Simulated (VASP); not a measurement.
A run of VASP 6.6.1 is set up as follows.

File INCAR:

```
SYSTEM = H4BrN
PREC = Accurate
ENCUT = 520
EDIFF = 1E-7
ISMEAR = -1
SIGMA = 0.05
LREAL = .False.
LASPH = .True.
NELM = 80
ALGO = Normal
ISIF = 2
LWAVE = .False.
LCHARG = .True.
GGA = PE
LELF = .True.
LVHAR = .True.
NBANDS = 17
```

The input KPOINTS:

```
Automatic mesh
0
Gamma
  7 7 7
  0 0 0
```

File POSCAR:

```
H4BrN
1.0
    4.0000000000      0.0000000000      0.0000000000
    0.0000000000      4.0000000000      0.0000000000
    0.0000000000      0.0000000000      4.0000000000
Br N H
1 1 4
Direct
    0.5167510000      0.5083910000      0.5112430000
   -0.0044200000      0.0017280000     -0.0213370000
    0.8520560000      0.1589410000      0.8533540000
    0.8423460000      0.8566820000      0.1403890000
    0.1412170000      0.8453930000      0.8538630000
    0.1468890000      0.1545830000      0.1484590000
```

Potentials or basis: VASP PAW PBE potentials, release 64 (Br, N, H).

Command:

```sh
$ cat potpaw_PBE.64/Br/POTCAR potpaw_PBE.64/N/POTCAR potpaw_PBE.64/H/POTCAR > POTCAR
$ mpirun -np 1 vasp_std > vasp.out
```

Problem. Estimate the largest force.

Solution. 4.891 eV/Å.

Problem. Predict the band gap on the k mesh.

Solution. 4.18 eV, indirect (least direct gap 4.21 eV).

Forces on the atoms (eV/Å):
```
Br  -0.139 -0.033 -0.237
N    0.520  0.516  4.836
H   -1.124  1.074 -1.631
H    0.250  0.298 -0.438
H    1.129 -0.947 -1.475
H   -0.636 -0.909 -1.056
```

Caveat: an odd mesh through Γ misses points on the zone boundary, where band edges often lie.

The PBE single point behind this (6 atoms in its input) took 82 s (wall time) on one MPI rank of AMD EPYC 9R45 (Zen 5). The host was shared with other jobs.
